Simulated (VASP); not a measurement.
# GdIn (P4/mmm) in VASP: single point with LDA

Aim: the single point of GdIn with LDA.

Program: VASP 6.6.1. These are calculated values, not measurements. Logs are shortened: lines on timing, memory, paths and dates and some standing lists are left out, and cuts for length are marked.

## (1) The cell of the first run

It takes space group P4/mmm (No. 123, tetragonal). Conventional cell: a = 3.830 Å, b = 3.830 Å, c = 3.640 Å, α = 90.00°, β = 90.00°, γ = 90.00°. Gd (site symmetry 4/mmm) has 8 In at 3.26 Å and 6 Gd at 3.64 to 3.83 Å within 4.3 Å. In (site symmetry 4/mmm) has 8 Gd at 3.26 Å and 6 In at 3.64 to 3.83 Å within 4.3 Å.

## (2) Single point, LDA, collinear spin, ferromagnetic start

INCAR reads:

```
PREC = Accurate ; ENCUT = 520
EDIFF = 1E-7 ; ISMEAR = -1
SIGMA = 0.025 ; LREAL = False
LASPH = True ; NELM = 150
ALGO = Normal ; ISIF = 2
LWAVE = False ; LCHARG = False
ISPIN = 2 ; MAGMOM = 7 0
LORBIT = 11 ; LMAXMIX = 6
GGA = CA ; NBANDS = 26
```

KPOINTS reads:

```
regular mesh
0
Gamma
  7 7 7
```

POSCAR reads:

```
GdIn
1.0
    3.8300000000      0.0000000000      0.0000000000
    0.0000000000      3.8300000000      0.0000000000
    0.0000000000      0.0000000000      3.6400000000
Gd In
1 1
Direct
    0.0000000000      0.0000000000      0.0000000000
    0.5000000000      0.5000000000      0.5000000000
```

Potentials or basis: VASP PAW PBE potentials, release 64 (Gd, In_d).

On the command line:

```sh
$ cat potpaw_PBE.64/Gd/POTCAR potpaw_PBE.64/In_d/POTCAR > POTCAR
$ mpirun -np 1 vasp_std > vasp.out
```

OUTCAR:

```text
PREC = Accurate
   ENCUT = 520
   EDIFF = 1E-7
   ISMEAR = -1
   LREAL = False
   LASPH = True
   NELM = 150
   ISIF = 2
   ISPIN = 2
   LORBIT = 11
   GGA = CA

 ion  position               nearest neighbor table
   1  0.000  0.000  0.000-   2 3.26   2 3.26   2 3.26   2 3.26   2 3.26   2 3.26   2 3.26   2 3.26

   2  0.500  0.500  0.500-   1 3.26   1 3.26   1 3.26   1 3.26   1 3.26   1 3.26   1 3.26   1 3.26

  LATTYP: Found a simple tetragonal cell.
 ALAT       =     3.8300000000
 C/A-ratio  =     0.9503916449

  Lattice vectors:

 A1 = (   3.8300000000,   0.0000000000,   0.0000000000)
 A2 = (   0.0000000000,   3.8300000000,   0.0000000000)
 A3 = (   0.0000000000,   0.0000000000,   3.6400000000)

Analysis of symmetry for initial positions (statically):
=====================================================================
 Subroutine PRICEL returns:
 Original cell was already a primitive cell.

 Routine SETGRP: Setting up the symmetry group for a
 simple tetragonal supercell.

 Subroutine GETGRP returns: Found 16 space group operations
 (whereof 16 operations were pure point group operations)
 out of a pool of 16 trial point group operations.

The static configuration has the point symmetry D_4h.

Analysis of symmetry for dynamics (positions and initial velocities):
=====================================================================
 Subroutine PRICEL returns:
 Original cell was already a primitive cell.

 Routine SETGRP: Setting up the symmetry group for a
 simple tetragonal supercell.

 Subroutine GETGRP returns: Found 16 space group operations
 (whereof 16 operations were pure point group operations)
 out of a pool of 16 trial point group operations.

The dynamic configuration has the point symmetry D_4h.

Analysis of structural, dynamic, and magnetic symmetry:
=====================================================================
 Subroutine PRICEL returns:
 Original cell was already a primitive cell.

 Routine SETGRP: Setting up the symmetry group for a
 simple tetragonal supercell.

 Subroutine GETGRP returns: Found 16 space group operations
 (whereof 16 operations were pure point group operations)
 out of a pool of 16 trial point group operations.

The overall configuration has the point symmetry D_4h.

 Subroutine INISYM returns: Found 16 space group operations
 (whereof 16 operations are pure point group operations),
 and found     1 'primitive' translations

----------------------------------------------------------------------------------------

                                     Primitive cell

  volume of cell :      53.3948

  direct lattice vectors                    reciprocal lattice vectors
     3.830000000  0.000000000  0.000000000     0.261096606  0.000000000  0.000000000
     0.000000000  3.830000000  0.000000000     0.000000000  0.261096606  0.000000000
     0.000000000  0.000000000  3.640000000     0.000000000  0.000000000  0.274725275

  length of vectors
     3.830000000  3.830000000  3.640000000     0.261096606  0.261096606  0.274725275

  position of ions in fractional coordinates (direct lattice)
     0.000000000  0.000000000  0.000000000
     0.500000000  0.500000000  0.500000000

  ion indices of the primitive-cell ions
   primitive index   ion index
                 1           1
                 2           2

----------------------------------------------------------------------------------------

 KPOINTS: regular mesh

Automatic generation of k-mesh.
 Grid dimensions read from file:
 generate k-points for:    7    7    7

 Generating k-lattice:

  Cartesian coordinates                     Fractional coordinates (reciprocal lattice)
     0.037299515  0.000000000  0.000000000     0.142857143  0.000000000  0.000000000
     0.000000000  0.037299515  0.000000000     0.000000000  0.142857143  0.000000000
     0.000000000  0.000000000  0.039246468     0.000000000  0.000000000  0.142857143

  Length of vectors
     0.037299515  0.037299515  0.039246468

  Shift w.r.t. Gamma in fractional coordinates (k-lattice)
     0.000000000  0.000000000  0.000000000

 Subroutine IBZKPT returns following result:
 ===========================================

 Found     40 irreducible k-points:

 Following reciprocal coordinates:
            Coordinates               Weight
  0.000000  0.000000  0.000000      1.000000
  0.142857  0.000000  0.000000      4.000000
  0.285714  0.000000  0.000000      4.000000
  0.428571  0.000000  0.000000      4.000000
  0.142857  0.142857  0.000000      4.000000
  0.285714  0.142857  0.000000      8.000000
[... 16 lines left out ...]
  0.285714  0.000000  0.285714      8.000000
  0.428571  0.000000  0.285714      8.000000
 [... further k-points ...]
   k-points           NKPTS =     40   k-points in BZ     NKDIM =     40   number of bands    NBANDS=     26
   number of dos      NEDOS =    301   number of ions     NIONS =      2
   total plane-waves  NPLWV =  21952
   dimension x,y,z NGX =    28 NGY =   28 NGZ =   28
   dimension x,y,z NGXF=    56 NGYF=   56 NGZF=   56
   ions per type =               1   1
   NGX,Y,Z   is equivalent  to a cutoff of  12.15, 12.15, 12.79 a.u.
   NGXF,Y,Z  is equivalent  to a cutoff of  24.31, 24.31, 25.58 a.u.
 SYSTEM =  unknown system
   PREC   = accura    normal or accurate (medium, high low for compatibility)
   ISTART =      0    job   : 0-new  1-cont  2-samecut
   ICHARG =      2    charge: 1-file 2-atom 10-const
   ISPIN  =      2    spin polarized calculation?
   LNONCOLLINEAR =      F non collinear calculations
   LSORBIT =      F    spin-orbit coupling
   LASPH  =      T    aspherical Exc in radial PAW
   ENCUT  =  520.0 eV  38.22 Ry    6.18 a.u.   7.12  7.12  6.77*2*pi/ulx,y,z
   NELM   =    150;   NELMIN=  2; NELMDL= -5     # of ELM steps
   EDIFF  = 0.1E-06   stopping-criterion for ELM
   LREAL  =      F    real-space projection
   EDIFFG = 0.1E-05   stopping-criterion for IOM
   NSW    =      0    number of steps for IOM
   IBRION =     -1    ionic relax: 0-MD 1-quasi-New 2-CG
   NFREE  =      0    steps in history (QN), initial steepest desc. (CG)
   ISIF   =      2    stress and relaxation
   ISYM   =      2    0-nonsym 1-usesym 2-fastsym
   POTIM  = 0.5000    time-step for ionic-motion
   TEBEG  =    0.0;   TEEND  =   0.0 temperature during run
   PSTRESS=    0.0 pullay stress
   NELECT =      31.0000    total number of electrons
   NUPDOWN=      -1.0000    fix difference up-down
   EMIN   =  10.00;   EMAX   =-10.00  energy-range for DOS
   EFERMI =   0.00;   METHOD = LEGACY
   ISMEAR =    -1;   SIGMA  =   0.03  broadening in eV -4-tet -1-fermi 0-gaus
   EFERMI_NEDOS =   21; number of points for ismear=-14 and -15
   IALGO  =     38    algorithm
   IMIX   =      4    mixing-type and parameters
     AMIX     =   0.40;   BMIX     =  1.00
     AMIX_MAG =   1.60;   BMIX_MAG =  1.00
  volume/ion in A,a.u.               =      26.70       180.16
  Fermi-wavevector in a.u.,A,eV,Ry     =   1.365722  2.580841 25.377553  1.865198
  Thomas-Fermi vector in A             =   2.491926
   LORBIT       =     11    0 simple, 1 ext, 2 COOP (PROOUT), +10 PAW based schemes
   GGA     = CA    functional components
   LHFCALC =     F    Hartree Fock is set to
   AEXX    =    0.0000 exact exchange contribution
   IVDW    =     0    specifies the selected vdW correction
   LEPSILON=     F    determine dielectric tensor
   LRPA    =     F    only Hartree local field effects (RPA)
 spin polarized calculation
  energy-cutoff  :      520.00
  volume of cell :       53.39
 maximum number of plane-waves:      1450
   NGX = 15   NGY = 15   NGZ = 13

 number of electron      30.9999993 magnetization       7.0759419

 Free energy of the ion-electron system (eV)
  ---------------------------------------------------
  ext. energy  EPLUGINS =         0.00000000
  ---------------------------------------------------
  free energy    TOTEN  =       -16.03887892 eV

  energy without entropy =      -16.03604385  energy(sigma->0) =      -16.03746138

 E-fermi :   5.4846     XC(G=0): -10.8622

 val. band max:        5.4775419541   @ k =   0.4286   0.0000   0.1429
 cond. band min:       5.5188336982   @ k =   0.4286   0.1429   0.0000
 fundamental gap:      0.0412917441
 Fermi energy:         5.4846382076

 spin component 1

 k-point     1 :       0.0000    0.0000    0.0000
  band No.  band energies     occupation
      1     -39.3109      1.00000
      2     -16.8323      1.00000
      3     -16.8323      1.00000
      4     -16.7777      1.00000
      5      -8.7726      1.00000
      6      -8.7395      1.00000
[... 18 lines left out ...]
     25       9.3897      0.00000
     26      11.9598      0.00000

 k-point     2 :       0.1429    0.0000    0.0000
  band No.  band energies     occupation
      1     -39.3090      1.00000
      2     -16.8807      1.00000
      3     -16.8293      1.00000
      4     -16.7748      1.00000
      5      -8.7671      1.00000
      6      -8.7196      1.00000
[... 18 lines left out ...]
     25      10.7768      0.00000
     26      13.0298      0.00000

 k-point     3 :       0.2857    0.0000    0.0000
  band No.  band energies     occupation
      1     -39.3045      1.00000
      2     -16.9873      1.00000
      3     -16.8227      1.00000
      4     -16.7683      1.00000
      5      -8.7592      1.00000
      6      -8.6788      1.00000
[... 572 lines left out ...]
 k-point    23 :       0.2857    0.0000    0.2857
  band No.  band energies     occupation
      1     -39.2925      1.00000
      2     -16.9982      1.00000
      3     -16.9552      1.00000
      4     -16.7993      1.00000
      5      -8.7152      1.00000
      6      -8.7001      1.00000
[... 18 lines left out ...]
     25      12.5888      0.00000
     26      13.1289      0.00000

 k-point    24 :       0.4286    0.0000    0.2857
  band No.  band energies     occupation
      1     -39.2890      1.00000
      2     -17.0340      1.00000
      3     -16.9855      1.00000
      4     -16.7916      1.00000
      5      -8.7330      1.00000
      6      -8.7031      1.00000
[... 18 lines left out ...]
     25      11.9982      0.00000
     26      12.3626      0.00000

 [... further k-points ...]

 spin component 2

 k-point     1 :       0.0000    0.0000    0.0000
  band No.  band energies     occupation
      1     -36.4693      1.00000
      2     -14.7314      1.00000
      3     -14.7314      1.00000
      4     -14.6442      1.00000
      5      -8.7784      1.00000
      6      -8.7465      1.00000
[... 18 lines left out ...]
     25      10.1664      0.00000
     26      12.4518      0.00000

 k-point     2 :       0.1429    0.0000    0.0000
  band No.  band energies     occupation
      1     -36.4668      1.00000
      2     -14.7951      1.00000
      3     -14.7283      1.00000
      4     -14.6410      1.00000
      5      -8.7730      1.00000
      6      -8.7261      1.00000
[... 18 lines left out ...]
     25      11.4140      0.00000
     26      13.5060      0.00000

 k-point     3 :       0.2857    0.0000    0.0000
  band No.  band energies     occupation
      1     -36.4610      1.00000
      2     -14.9340      1.00000
      3     -14.7213      1.00000
      4     -14.6338      1.00000
      5      -8.7655      1.00000
      6      -8.6782      1.00000
[... 572 lines left out ...]
 k-point    23 :       0.2857    0.0000    0.2857
  band No.  band energies     occupation
      1     -36.4459      1.00000
      2     -14.9218      1.00000
      3     -14.8872      1.00000
      4     -14.6905      1.00000
      5      -8.7165      1.00000
      6      -8.7055      1.00000
[... 18 lines left out ...]
     25      13.1406      0.00000
     26      13.6805      0.00000

 k-point    24 :       0.4286    0.0000    0.2857
  band No.  band energies     occupation
      1     -36.4414      1.00000
      2     -14.9901      1.00000
      3     -14.9009      1.00000
      4     -14.6800      1.00000
      5      -8.7340      1.00000
      6      -8.7074      1.00000
[... 18 lines left out ...]
     25      12.6279      0.00000
     26      12.7680      0.00000

 [... further k-points ...]

------------------------ aborting loop because EDIFF is reached ----------------------------------------

  FORCE on cell =-STRESS in cart. coord.  units (eV):
  Direction    XX          YY          ZZ          XY          YZ          ZX
  --------------------------------------------------------------------------------------
  -------------------------------------------------------------------------------------
  Total       -1.0719671     -1.0719671     -0.9985087      0.0000000      0.0000000      0.0000000
  in kB      -32.1657062    -32.1657062    -29.9614967      0.0000000      0.0000000      0.0000000
  external PRESSURE =     -31.4309697 kB  Pullay stress =       0.0000000 kB

 VOLUME and BASIS-vectors are now :
 -----------------------------------------------------------------------------
  energy-cutoff  :      520.00
  volume of cell :       53.39
      direct lattice vectors                 reciprocal lattice vectors
     3.830000000  0.000000000  0.000000000     0.261096606  0.000000000  0.000000000
     0.000000000  3.830000000  0.000000000     0.000000000  0.261096606  0.000000000
     0.000000000  0.000000000  3.640000000     0.000000000  0.000000000  0.274725275

 POSITION                                       TOTAL-FORCE (eV/Angst)
 -----------------------------------------------------------------------------------
      0.00000      0.00000      0.00000         0.000000      0.000000      0.000000
      1.91500      1.91500      1.82000         0.000000      0.000000      0.000000
 -----------------------------------------------------------------------------------
    total drift:                                0.000000      0.000000      0.000000

  FREE ENERGIE OF THE ION-ELECTRON SYSTEM (eV)
  ---------------------------------------------------
  free  energy   TOTEN  =       -16.0388789152 eV

  energy  without entropy=      -16.0360438500  energy(sigma->0) =      -16.03746138

 total charge

# of ion       s       p       d       f       tot
--------------------------------------------------
    1        2.034   5.560   0.539   7.071  15.205
    2        0.939   0.748   9.833   0.000  11.520
--------------------------------------------------
tot          2.973   6.308  10.372   7.071  26.724

 magnetization (x)

# of ion       s       p       d       f       tot
--------------------------------------------------
    1        0.000  -0.055   0.129   6.708   6.783
    2       -0.019  -0.014   0.003   0.000  -0.030
--------------------------------------------------
tot         -0.019  -0.069   0.132   6.708   6.753
```

Wall time 3 min (1 thread of Intel Xeon Platinum 8259CL at 2.50GHz (Skylake/Cascade Lake), shared host); peak memory 0.23 GiB.

Results:

* Free energy: -16.0389 eV
* Pressure: -3.1 GPa
* Net moment: 7.08 μB per cell
* Site moments: Gd +6.78; In -0.03 μB
* Valence electrons inside the program's atomic spheres: Gd 15.21; In 11.52

Stress tensor (GPa, compression positive):
```
-3.22  0.00  0.00
 0.00 -3.22  0.00
 0.00  0.00 -3.00
```

Levels at points of the mesh, in eV from the Fermi level:
Spin up:
| k point | band 15 | band 16 | band 17 | band 18 | band 19 | band 20 | band 21 | band 22 | band 23 | band 24 |
| --- | --- | --- | --- | --- | --- | --- | --- | --- | --- | --- |
| (0.00, 0.00, 0.00) | -4.37 | -4.37 | -4.32 | -0.58 | -0.55 | 2.96 | 2.96 | 3.37 | 3.71 | 3.71 |
Spin down:
```csv
k point,band 9,band 10,band 11,band 12,band 13,band 14,band 15,band 16
"(0.00, 0.00, 0.00)",-14.15,-7.86,0.05,0.10,0.27,0.27,0.33,0.35
```

Caveat: the cell stands under tension; the PAW data sets were made with another functional, which shifts forces and pressure a little; spin-orbit coupling is left out, which moves the levels of the heavy elements; semilocal functionals describe open f shells poorly, which spoils levels, moments and volumes. The state reached can hang on the start; a lower one may exist.
